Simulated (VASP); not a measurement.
Set up this calculation in VASP 6.6.1, as the native input.

```yaml
Task: md scan
Functional: LDA
Potentials_or_basis: VASP PAW LDA potentials, release 64 (Te, Sn_d)
Cutoff: 360 eV
k_mesh: 7 × 7 × 7
Occupations: gaussian, width 0.03 eV
Spin: no spin polarisation
Mode_name: optical mode at Gamma along x
Step_ang: 0.01
Start_ang: -0.04
Mode_mass_amu: 61.4973
Ladder: scan
Ladder_role: point
Ladder_axis: EDIFF
Ladder_value: 1e-08
Further_INCAR_settings: ALGO = Normal; EDIFF = 1e-08; ISYM = 0; IBRION = 0; POTIM = 1; NSW = 9
```

The structure of SnTe lies in POSCAR:

```
SnTe
1.0
    0.0000000000      3.1508500000      3.1508500000
    3.1508500000      0.0000000000      3.1508500000
    3.1508500000      3.1508500000      0.0000000000
Te Sn
1 1
Direct
    0.5030591976      0.4969408024      0.4969408024
   -0.0032882959      0.0032882959      0.0032882959

    0.0048195364   0.0000000000   0.0000000000
   -0.0051804636   0.0000000000   0.0000000000
```

The input as run:

INCAR

```
SYSTEM = SnTe
GGA = CA
PREC = Accurate
ENCUT = 360
EDIFF = 1E-8
ALGO = Normal
LREAL = .FALSE.
LASPH = .TRUE.
ISMEAR = 0
SIGMA = 0.03
ISYM = 0
LWAVE = .FALSE.
LCHARG = .FALSE.
IBRION = 0
SMASS = -2
POTIM = 1
NSW = 9
NELMIN = 4
KPAR = 2
```

KPOINTS

```
Automatic mesh
0
Gamma
  7 7 7
  0 0 0
```

Potentials or basis: VASP PAW LDA potentials, release 64 (Te, Sn_d).

Launch:

```console
$ cat potpaw_LDA.64/Te/POTCAR potpaw_LDA.64/Sn_d/POTCAR > POTCAR
$ mpirun -np 2 vasp_std > vasp.out
```

Wall time 110 s on 2 MPI ranks on Intel(R) Xeon(R) Platinum 8259CL CPU @ 2.50GHz (Skylake/Cascade Lake), with other jobs on the host, peak memory 0.29 GiB a rank.
